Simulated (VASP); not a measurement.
# CdAu (Pm-3m) in VASP: further runs

The runs below take CdAu through single point, with PBEsol.

Program: VASP 6.6.1. These are calculated values, not measurements. Logs are shortened: lines on timing, memory, paths and dates and some standing lists are left out, and cuts for length are marked.

## 1. The crystal as given

It takes space group Pm-3m (No. 221, cubic). Conventional cell: a = 3.347 Å, b = 3.347 Å, c = 3.347 Å, α = 90.00°, β = 90.00°, γ = 90.00°. Cd (site symmetry m-3m) has 8 Au at 2.90 Å as nearest neighbours. Au (site symmetry m-3m) has 8 Cd at 2.90 Å as nearest neighbours.

## 2. Single point, PBEsol

Contents of INCAR:

```
PREC = Accurate
ENCUT = 520
EDIFF = 1E-7
ISMEAR = -1
SIGMA = 0.1
LREAL = F
LASPH = T
NELM = 100
ALGO = Normal
ISIF = 2
LWAVE = F
LCHARG = T
GGA = PS
LELF = T
LVHAR = T
NBANDS = 18
```

Contents of KPOINTS:

```
regular mesh
0
Gamma
  7 7 7
```

Contents of POSCAR:

```
CdAu
1.0
    3.3474392609      0.0000000000      0.0000000000
    0.0000000000      3.3474392609      0.0000000000
    0.0000000000      0.0000000000      3.3474392609
Cd Au
1 1
Direct
    0.5000000000      0.5000000000      0.5000000000
    0.0000000000      0.0000000000      0.0000000000
```

Potentials or basis: VASP PAW PBE potentials, release 64 (Cd, Au).

On the command line:

```bash
$ cat potpaw_PBE.64/Cd/POTCAR potpaw_PBE.64/Au/POTCAR > POTCAR
$ mpirun -np 1 vasp_std > vasp.out
```

OUTCAR:

```text
PREC = Accurate
   ENCUT = 520
   EDIFF = 1E-7
   ISMEAR = -1
   LREAL = F
   LASPH = T
   NELM = 100
   ISIF = 2
   GGA = PS

 ion  position               nearest neighbor table
   1  0.500  0.500  0.500-   2 2.90   2 2.90   2 2.90   2 2.90   2 2.90   2 2.90   2 2.90   2 2.90

   2  0.000  0.000  0.000-   1 2.90   1 2.90   1 2.90   1 2.90   1 2.90   1 2.90   1 2.90   1 2.90

  LATTYP: Found a simple cubic cell.
 ALAT       =     3.3474392609

  Lattice vectors:

 A1 = (   3.3474392609,   0.0000000000,   0.0000000000)
 A2 = (   0.0000000000,   3.3474392609,   0.0000000000)
 A3 = (   0.0000000000,   0.0000000000,   3.3474392609)

Analysis of symmetry for initial positions (statically):
=====================================================================
 Subroutine PRICEL returns:
 Original cell was already a primitive cell.

 Routine SETGRP: Setting up the symmetry group for a
 simple cubic supercell.

 Subroutine GETGRP returns: Found 48 space group operations
 (whereof 48 operations were pure point group operations)
 out of a pool of 48 trial point group operations.

The static configuration has the point symmetry O_h .

Analysis of symmetry for dynamics (positions and initial velocities):
=====================================================================
 Subroutine PRICEL returns:
 Original cell was already a primitive cell.

 Routine SETGRP: Setting up the symmetry group for a
 simple cubic supercell.

 Subroutine GETGRP returns: Found 48 space group operations
 (whereof 48 operations were pure point group operations)
 out of a pool of 48 trial point group operations.

The dynamic configuration has the point symmetry O_h .

 Subroutine INISYM returns: Found 48 space group operations
 (whereof 48 operations are pure point group operations),
 and found     1 'primitive' translations

----------------------------------------------------------------------------------------

                                     Primitive cell

  volume of cell :      37.5092

  direct lattice vectors                    reciprocal lattice vectors
     3.347439261  0.000000000  0.000000000     0.298735816  0.000000000  0.000000000
     0.000000000  3.347439261  0.000000000     0.000000000  0.298735816  0.000000000
     0.000000000  0.000000000  3.347439261     0.000000000  0.000000000  0.298735816

  length of vectors
     3.347439261  3.347439261  3.347439261     0.298735816  0.298735816  0.298735816

  position of ions in fractional coordinates (direct lattice)
     0.500000000  0.500000000  0.500000000
     0.000000000  0.000000000  0.000000000

  ion indices of the primitive-cell ions
   primitive index   ion index
                 1           1
                 2           2

----------------------------------------------------------------------------------------

 KPOINTS: regular mesh

Automatic generation of k-mesh.
 Grid dimensions read from file:
 generate k-points for:    7    7    7

 Generating k-lattice:

  Cartesian coordinates                     Fractional coordinates (reciprocal lattice)
     0.042676545  0.000000000  0.000000000     0.142857143  0.000000000  0.000000000
     0.000000000  0.042676545  0.000000000     0.000000000  0.142857143  0.000000000
     0.000000000  0.000000000  0.042676545     0.000000000  0.000000000  0.142857143

  Length of vectors
     0.042676545  0.042676545  0.042676545

  Shift w.r.t. Gamma in fractional coordinates (k-lattice)
     0.000000000  0.000000000  0.000000000

 Subroutine IBZKPT returns following result:
 ===========================================

 Found     20 irreducible k-points:

 Following reciprocal coordinates:
            Coordinates               Weight
  0.000000  0.000000  0.000000      1.000000
  0.142857  0.000000  0.000000      6.000000
  0.285714  0.000000  0.000000      6.000000
  0.428571  0.000000  0.000000      6.000000
  0.142857  0.142857  0.000000     12.000000
  0.285714  0.142857  0.000000     24.000000
[... 12 lines left out ...]
  0.428571  0.428571  0.285714     24.000000
  0.428571  0.428571  0.428571      8.000000
   k-points           NKPTS =     20   k-points in BZ     NKDIM =     20   number of bands    NBANDS=     18
   number of dos      NEDOS =    301   number of ions     NIONS =      2
   total plane-waves  NPLWV =  21952
   dimension x,y,z NGX =    28 NGY =   28 NGZ =   28
   dimension x,y,z NGXF=    56 NGYF=   56 NGZF=   56
   ions per type =               1   1
   NGX,Y,Z   is equivalent  to a cutoff of  13.91, 13.91, 13.91 a.u.
   NGXF,Y,Z  is equivalent  to a cutoff of  27.81, 27.81, 27.81 a.u.
 SYSTEM =  unknown system
   PREC   = accura    normal or accurate (medium, high low for compatibility)
   ISTART =      0    job   : 0-new  1-cont  2-samecut
   ICHARG =      2    charge: 1-file 2-atom 10-const
   ISPIN  =      1    spin polarized calculation?
   LNONCOLLINEAR =      F non collinear calculations
   LSORBIT =      F    spin-orbit coupling
   LASPH  =      T    aspherical Exc in radial PAW
   ENCUT  =  520.0 eV  38.22 Ry    6.18 a.u.   6.22  6.22  6.22*2*pi/ulx,y,z
   NELM   =    100;   NELMIN=  2; NELMDL= -5     # of ELM steps
   EDIFF  = 0.1E-06   stopping-criterion for ELM
   LREAL  =      F    real-space projection
   EDIFFG = 0.1E-05   stopping-criterion for IOM
   NSW    =      0    number of steps for IOM
   IBRION =     -1    ionic relax: 0-MD 1-quasi-New 2-CG
   NFREE  =      0    steps in history (QN), initial steepest desc. (CG)
   ISIF   =      2    stress and relaxation
   ISYM   =      2    0-nonsym 1-usesym 2-fastsym
   POTIM  = 0.5000    time-step for ionic-motion
   TEBEG  =    0.0;   TEEND  =   0.0 temperature during run
   PSTRESS=    0.0 pullay stress
   NELECT =      23.0000    total number of electrons
   NUPDOWN=      -1.0000    fix difference up-down
   EMIN   =  10.00;   EMAX   =-10.00  energy-range for DOS
   EFERMI =   0.00;   METHOD = LEGACY
   ISMEAR =    -1;   SIGMA  =   0.10  broadening in eV -4-tet -1-fermi 0-gaus
   EFERMI_NEDOS =   21; number of points for ismear=-14 and -15
   IALGO  =     38    algorithm
   IMIX   =      4    mixing-type and parameters
     AMIX     =   0.40;   BMIX     =  1.00
     AMIX_MAG =   1.60;   BMIX_MAG =  1.00
  volume/ion in A,a.u.               =      18.75       126.56
  Fermi-wavevector in a.u.,A,eV,Ry     =   1.390822  2.628272 26.318899  1.934385
  Thomas-Fermi vector in A             =   2.514720
   LORBIT       =      0    0 simple, 1 ext, 2 COOP (PROOUT), +10 PAW based schemes
   GGA     = PS    functional components
   LHFCALC =     F    Hartree Fock is set to
   AEXX    =    0.0000 exact exchange contribution
   IVDW    =     0    specifies the selected vdW correction
   LEPSILON=     F    determine dielectric tensor
   LRPA    =     F    only Hartree local field effects (RPA)
 non-spin polarized calculation
  energy-cutoff  :      520.00
  volume of cell :       37.51
 maximum number of plane-waves:      1021
 NGX is ok and might be reduce to    28
   NGX = 13   NGY = 13   NGZ = 13

 number of electron      23.0000000 magnetization

 Free energy of the ion-electron system (eV)
  ---------------------------------------------------
  ext. energy  EPLUGINS =         0.00000000
  ---------------------------------------------------
  free energy    TOTEN  =        -5.47503440 eV

  energy without entropy =       -5.45716702  energy(sigma->0) =       -5.46610071

 E-fermi :   5.9823     XC(G=0): -12.1555

 val. band max:        5.6512148414   @ k =   0.2857   0.0000   0.0000
 cond. band min:       6.0678550753   @ k =   0.4286   0.2857   0.2857
 fundamental gap:      0.4166402339
 Fermi energy:         5.9822860953

 k-point     1 :       0.0000    0.0000    0.0000
  band No.  band energies     occupation
      1      -3.6747      2.00000
      2      -3.4464      2.00000
      3      -3.4464      2.00000
      4      -2.7304      2.00000
      5      -2.7304      2.00000
      6      -2.7304      2.00000
[... 10 lines left out ...]
     17      17.6261      0.00000
     18      22.1463      0.00000

 k-point     2 :       0.1429    0.0000    0.0000
  band No.  band energies     occupation
      1      -3.3987      2.00000
      2      -3.3934      2.00000
      3      -3.2937      2.00000
      4      -2.7518      2.00000
      5      -2.7518      2.00000
      6      -2.7043      2.00000
[... 10 lines left out ...]
     17      19.0528      0.00000
     18      21.5972      0.00000

 k-point     3 :       0.2857    0.0000    0.0000
  band No.  band energies     occupation
      1      -3.2865      2.00000
      2      -3.1385      2.00000
      3      -2.7988      2.00000
      4      -2.7988      2.00000
      5      -2.6441      2.00000
      6      -2.3700      2.00000
[... 10 lines left out ...]
     17      20.1183      0.00000
     18      20.7116      0.00000

 k-point     4 :       0.4286    0.0000    0.0000
  band No.  band energies     occupation
      1      -3.1909      2.00000
      2      -2.9549      2.00000
      3      -2.8354      2.00000
      4      -2.8354      2.00000
      5      -2.5942      2.00000
      6      -1.0980      2.00000
[... 291 lines left out ...]
      4      -2.7568      2.00000
      5      -2.5585      2.00000
      6       0.0628      2.00000
[... 10 lines left out ...]
     17      16.2008      0.00000
     18      17.9862      0.00000

 k-point    19 :       0.4286    0.4286    0.2857
  band No.  band energies     occupation
      1      -3.3478      2.00000
      2      -3.1329      2.00000
      3      -3.1277      2.00000
      4      -2.6856      2.00000
      5      -2.3804      2.00000
      6       0.1427      2.00000
[... 10 lines left out ...]
     17      14.3611      0.00000
     18      15.7290      0.00000

 k-point    20 :       0.4286    0.4286    0.4286
  band No.  band energies     occupation
      1      -3.2414      2.00000
      2      -3.1772      2.00000
      3      -3.1772      2.00000
      4      -2.3790      2.00000
      5      -2.3790      2.00000
      6       0.2248      2.00000
[... 10 lines left out ...]
     17      12.0185      0.00000
     18      13.4474      0.00000

------------------------ aborting loop because EDIFF is reached ----------------------------------------

  FORCE on cell =-STRESS in cart. coord.  units (eV):
  Direction    XX          YY          ZZ          XY          YZ          ZX
  --------------------------------------------------------------------------------------
  -------------------------------------------------------------------------------------
  Total       -0.6552478     -0.6552478     -0.6552478      0.0000000     -0.0000000      0.0000000
  in kB      -27.9883978    -27.9883978    -27.9883978      0.0000000     -0.0000000      0.0000000
  external PRESSURE =     -27.9883978 kB  Pullay stress =       0.0000000 kB

 VOLUME and BASIS-vectors are now :
 -----------------------------------------------------------------------------
  energy-cutoff  :      520.00
  volume of cell :       37.51
      direct lattice vectors                 reciprocal lattice vectors
     3.347439261  0.000000000  0.000000000     0.298735816  0.000000000  0.000000000
     0.000000000  3.347439261  0.000000000     0.000000000  0.298735816  0.000000000
     0.000000000  0.000000000  3.347439261     0.000000000  0.000000000  0.298735816

 POSITION                                       TOTAL-FORCE (eV/Angst)
 -----------------------------------------------------------------------------------
      1.67372      1.67372      1.67372         0.000000      0.000000      0.000000
      0.00000      0.00000      0.00000         0.000000      0.000000      0.000000
 -----------------------------------------------------------------------------------
    total drift:                                0.000000      0.000000      0.000000

  FREE ENERGIE OF THE ION-ELECTRON SYSTEM (eV)
  ---------------------------------------------------
  free  energy   TOTEN  =        -5.4750344043 eV

  energy  without entropy=       -5.4571670192  energy(sigma->0) =       -5.46610071
```

Run time: 11 s. Hardware: 1 thread of Intel Xeon Platinum 8559C (Emerald Rapids), shared host; peak memory 0.16 GiB.

Results:

```yaml
Free_energy: -5.4750 eV
Pressure: -2.8 GPa
Band_gap_on_the_k_mesh: none (metal or under the smearing width)
```

Levels at points of the mesh, in eV from the Fermi level:
```csv
k point,band 9,band 10,band 11,band 12,band 13,band 14
"(0.00, 0.00, 0.00)",-3.68,-3.68,-3.68,4.69,4.69,4.69
```

Caveat: the PAW data sets were made with another functional, which shifts forces and pressure a little.

## 3. Single point, PBEsol

This run uses another cell than the first one, of 19.21 Å³/atom, 1.024 times its volume.

Contents of INCAR:

```
ALGO = Normal
EDIFF = 1E-6
ENCUT = 520
GGA = PS
ISIF = 2
ISMEAR = -1
LASPH = True
LCHARG = True
LELF = True
LREAL = False
LVHAR = True
LWAVE = False
NBANDS = 18
NELM = 80
PREC = Accurate
SIGMA = 0.1
```

Contents of KPOINTS:

```
k-points
0
Gamma
  7 7 7
```

Contents of POSCAR:

```
CdAu
1.0
    3.3744359046      0.0000000000      0.0000000000
    0.0000000000      3.3744359046      0.0000000000
    0.0000000000      0.0000000000      3.3744359046
Cd Au
1 1
Direct
    0.5000000000      0.5000000000      0.5000000000
    0.0000000000      0.0000000000      0.0000000000
```

Potentials or basis: VASP PAW PBE potentials, release 64 (Cd, Au).

On the command line:

```bash
$ cat potpaw_PBE.64/Cd/POTCAR potpaw_PBE.64/Au/POTCAR > POTCAR
$ mpirun -np 1 vasp_std > vasp.out
```

Run time: 11 s. Hardware: 1 thread of Intel Xeon Platinum 8559C (Emerald Rapids), shared host; peak memory 0.16 GiB.

The run converged. Its results:

```
Free energy            : -5.4527 eV
Pressure               : -5.1 GPa
Band gap on the k mesh : none (metal or under the smearing width)
```

Levels at points of the mesh, in eV from the Fermi level:
```
           k point  band 7  band 8  band 9  band 10  band 11  band 12  band 13  band 14  band 15  band 16
(0.00, 0.00, 0.00)   -4.85   -4.85   -3.62    -3.62    -3.62     4.68     4.68     4.68     7.62    11.47
```

Caveat: the PAW data sets were made with another functional, which shifts forces and pressure a little. The run has no spin-orbit coupling, so splittings on Au are missing.
